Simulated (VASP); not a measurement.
# ScPt3 (Pm-3m) in VASP: single point with PBEsol

Aim: the single point of ScPt3 with PBEsol.

Program: VASP 6.6.1. These are calculated values, not measurements. Logs are shortened: lines on timing, memory, paths and dates and some standing lists are left out, and cuts for length are marked.

**1. The cell of the first run**

It takes space group Pm-3m (No. 221, cubic). The conventional cell has a = 3.952 Å, b = 3.952 Å, c = 3.952 Å, α = 90.00°, β = 90.00°, γ = 90.00°. Sc (site symmetry m-3m) has 12 Pt at 2.79 Å within 3.7 Å. Pt (site symmetry 4/mmm) has 4 Sc at 2.79 Å and 8 Pt at 2.79 Å within 3.7 Å.

**2. Single point, PBEsol**

Input file INCAR:

```
  ALGO = Normal
  EDIFF = 1E-6
  ENCUT = 520
  GGA = PS
  ISIF = 2
  ISMEAR = 1
  LASPH = T
  LCHARG = T
  LELF = T
  LREAL = F
  LVHAR = T
  LWAVE = F
  NBANDS = 28
  NELM = 100
  PREC = Accurate
  SIGMA = 0.1
```

Input file KPOINTS:

```
k-points
0
Gamma
  12 12 12
```

Input file POSCAR:

```
ScPt3
1.0
    3.9517320787      0.0000000000      0.0000000000
    0.0000000000      3.9517320787      0.0000000000
    0.0000000000      0.0000000000      3.9517320787
Sc Pt
1 3
Direct
    0.0000000000      0.0000000000      0.0000000000
    0.0000000000      0.5000000000      0.5000000000
    0.5000000000      0.0000000000      0.5000000000
    0.5000000000      0.5000000000      0.0000000000
```

Potentials or basis: VASP PAW PBE potentials, release 64 (Sc_sv, Pt).

The run is started by

```
$ cat potpaw_PBE.64/Sc_sv/POTCAR potpaw_PBE.64/Pt/POTCAR > POTCAR
$ mpirun -np 1 vasp_std > vasp.out
```

OUTCAR:

```text
EDIFF = 1E-6
   ENCUT = 520
   GGA = PS
   ISIF = 2
   ISMEAR = 1
   LASPH = T
   LREAL = F
   NELM = 100
   PREC = Accurate

 ion  position               nearest neighbor table
   1  0.000  0.000  0.000-   2 2.79   3 2.79   4 2.79   2 2.79   3 2.79   2 2.79   4 2.79   2 2.79
                             3 2.79   4 2.79   3 2.79   4 2.79
   2  0.000  0.500  0.500-   1 2.79   3 2.79   4 2.79   1 2.79   4 2.79   1 2.79   3 2.79   1 2.79
                             3 2.79   4 2.79   4 2.79   3 2.79
   3  0.500  0.000  0.500-   1 2.79   2 2.79   4 2.79   1 2.79   4 2.79   2 2.79   4 2.79   4 2.79
                             1 2.79   2 2.79   1 2.79   2 2.79
   4  0.500  0.500  0.000-   1 2.79   2 2.79   3 2.79   2 2.79   3 2.79   1 2.79   3 2.79   3 2.79
                             1 2.79   2 2.79   2 2.79   1 2.79

  LATTYP: Found a simple cubic cell.
 ALAT       =     3.9517320787

  Lattice vectors:

 A1 = (   3.9517320787,   0.0000000000,   0.0000000000)
 A2 = (   0.0000000000,   3.9517320787,   0.0000000000)
 A3 = (   0.0000000000,   0.0000000000,   3.9517320787)

Analysis of symmetry for initial positions (statically):
=====================================================================
 Subroutine PRICEL returns:
 Original cell was already a primitive cell.

 Routine SETGRP: Setting up the symmetry group for a
 simple cubic supercell.

 Subroutine GETGRP returns: Found 48 space group operations
 (whereof 48 operations were pure point group operations)
 out of a pool of 48 trial point group operations.

The static configuration has the point symmetry O_h .

Analysis of symmetry for dynamics (positions and initial velocities):
=====================================================================
 Subroutine PRICEL returns:
 Original cell was already a primitive cell.

 Routine SETGRP: Setting up the symmetry group for a
 simple cubic supercell.

 Subroutine GETGRP returns: Found 48 space group operations
 (whereof 48 operations were pure point group operations)
 out of a pool of 48 trial point group operations.

The dynamic configuration has the point symmetry O_h .

 Subroutine INISYM returns: Found 48 space group operations
 (whereof 48 operations are pure point group operations),
 and found     1 'primitive' translations

----------------------------------------------------------------------------------------
[... 84 lines left out ...]
   ions per type =               1   3
   NGX,Y,Z   is equivalent  to a cutoff of  12.62, 12.62, 12.62 a.u.
   NGXF,Y,Z  is equivalent  to a cutoff of  25.24, 25.24, 25.24 a.u.
 SYSTEM =  unknown system
   PREC   = accura    normal or accurate (medium, high low for compatibility)
   ISTART =      0    job   : 0-new  1-cont  2-samecut
   ICHARG =      2    charge: 1-file 2-atom 10-const
   ISPIN  =      1    spin polarized calculation?
   LNONCOLLINEAR =      F non collinear calculations
   LSORBIT =      F    spin-orbit coupling
   LASPH  =      T    aspherical Exc in radial PAW
   ENCUT  =  520.0 eV  38.22 Ry    6.18 a.u.   7.35  7.35  7.35*2*pi/ulx,y,z
   NELM   =    100;   NELMIN=  2; NELMDL= -5     # of ELM steps
   EDIFF  = 0.1E-05   stopping-criterion for ELM
   LREAL  =      F    real-space projection
[... 7 lines left out ...]
   TEBEG  =    0.0;   TEEND  =   0.0 temperature during run
   PSTRESS=    0.0 pullay stress
   NELECT =      41.0000    total number of electrons
   NUPDOWN=      -1.0000    fix difference up-down
   EMIN   =  10.00;   EMAX   =-10.00  energy-range for DOS
   EFERMI =   0.00;   METHOD = LEGACY
   ISMEAR =     1;   SIGMA  =   0.10  broadening in eV -4-tet -1-fermi 0-gaus
   EFERMI_NEDOS =   21; number of points for ismear=-14 and -15
   IALGO  =     38    algorithm
   IMIX   =      4    mixing-type and parameters
     AMIX     =   0.40;   BMIX     =  1.00
     AMIX_MAG =   1.60;   BMIX_MAG =  1.00
  volume/ion in A,a.u.               =      15.43       104.11
  Fermi-wavevector in a.u.,A,eV,Ry     =   1.428506  2.699484 27.764434  2.040628
  Thomas-Fermi vector in A             =   2.548560
   LORBIT       =      0    0 simple, 1 ext, 2 COOP (PROOUT), +10 PAW based schemes
   GGA     = PS    functional components
   LHFCALC =     F    Hartree Fock is set to
   AEXX    =    0.0000 exact exchange contribution
   IVDW    =     0    specifies the selected vdW correction
   LEPSILON=     F    determine dielectric tensor
   LRPA    =     F    only Hartree local field effects (RPA)
 non-spin polarized calculation
 Methfessel and Paxton  Order N= 1 SIGMA  =   0.10
  energy-cutoff  :      520.00
  volume of cell :       61.71
 maximum number of plane-waves:      1683
 NGX is ok and might be reduce to    30
   NGX = 15   NGY = 15   NGZ = 15

 number of electron      41.0000010 magnetization

 Free energy of the ion-electron system (eV)
  ---------------------------------------------------
  ext. energy  EPLUGINS =         0.00000000
  ---------------------------------------------------
  free energy    TOTEN  =       -31.73058597 eV

  energy without entropy =      -31.72957376  energy(sigma->0) =      -31.73024857

 E-fermi :   9.6065     XC(G=0): -13.1453

 val. band max:        9.6005406490   @ k =   0.2500   0.2500   0.2500
 cond. band min:       9.6070777752   @ k =   0.4167   0.4167   0.3333
 fundamental gap:      0.0065371262
 Fermi energy:         9.6064954835

 k-point     1 :       0.0000    0.0000    0.0000
  band No.  band energies     occupation
      1     -39.0499      2.00000
      2     -17.8099      2.00000
      3     -17.8099      2.00000
      4     -17.8099      2.00000
      5       0.4470      2.00000
      6       3.2597      2.00000
[... 733 lines left out ...]
     27      14.9947      0.00000
     28      15.3131      0.00000

 [... further k-points ...]
[... 5 lines left out ...]
  --------------------------------------------------------------------------------------
  -------------------------------------------------------------------------------------
  Total       -0.0013309     -0.0013309     -0.0013309      0.0000000      0.0000000     -0.0000000
  in kB       -0.0345542     -0.0345542     -0.0345542      0.0000000      0.0000000     -0.0000000
  external PRESSURE =      -0.0345542 kB  Pullay stress =       0.0000000 kB

 VOLUME and BASIS-vectors are now :
 -----------------------------------------------------------------------------
  energy-cutoff  :      520.00
  volume of cell :       61.71
      direct lattice vectors                 reciprocal lattice vectors
     3.951732079  0.000000000  0.000000000     0.253053593  0.000000000  0.000000000
     0.000000000  3.951732079  0.000000000     0.000000000  0.253053593  0.000000000
     0.000000000  0.000000000  3.951732079     0.000000000  0.000000000  0.253053593

 POSITION                                       TOTAL-FORCE (eV/Angst)
 -----------------------------------------------------------------------------------
      0.00000      0.00000      0.00000         0.000000      0.000000      0.000000
      0.00000      1.97587      1.97587         0.000000      0.000000      0.000000
      1.97587      0.00000      1.97587         0.000000      0.000000      0.000000
      1.97587      1.97587      0.00000         0.000000      0.000000      0.000000
 -----------------------------------------------------------------------------------
    total drift:                                0.000000      0.000000     -0.000000

  FREE ENERGIE OF THE ION-ELECTRON SYSTEM (eV)
  ---------------------------------------------------
  free  energy   TOTEN  =       -31.7305859719 eV

  energy  without entropy=      -31.7295737634  energy(sigma->0) =      -31.73024857
```

stdout:

```text
POSCAR found type information on POSCAR ScPt
 POSCAR found :  2 types and       4 ions
 scaLAPACK will be used
 -----------------------------------------------------------------------------
|                                                                             |
|                                                                             |
|     You enforced a specific xc type in the INCAR file but a different       |
|     I HOPE YOU KNOW WHAT YOU ARE DOING!                                     |
|                                                                             |
 -----------------------------------------------------------------------------

 LDA part: xc-table for (Slater+PW92), standard interpolation
 POSCAR, INCAR and KPOINTS ok, starting setup
 FFT: planning ... GRIDC
 FFT: planning ... GRID_SOFT
 FFT: planning ... GRID
 WAVECAR not read
 entering main loop
```

It took 2.9 min on 1 thread of Intel Xeon Platinum 8259CL at 2.50GHz (Skylake/Cascade Lake), shared host; peak memory 0.26 GiB.

Results:

- Free energy: -31.7306 eV
- Pressure: 0.0 GPa
- Band gap on the k mesh: zero (an odd number of electrons rules out a gap without spin polarisation)

Caveat: the PAW data sets were made with another functional, which shifts forces and pressure a little; spin-orbit coupling is left out, which moves the levels of the heavy elements.
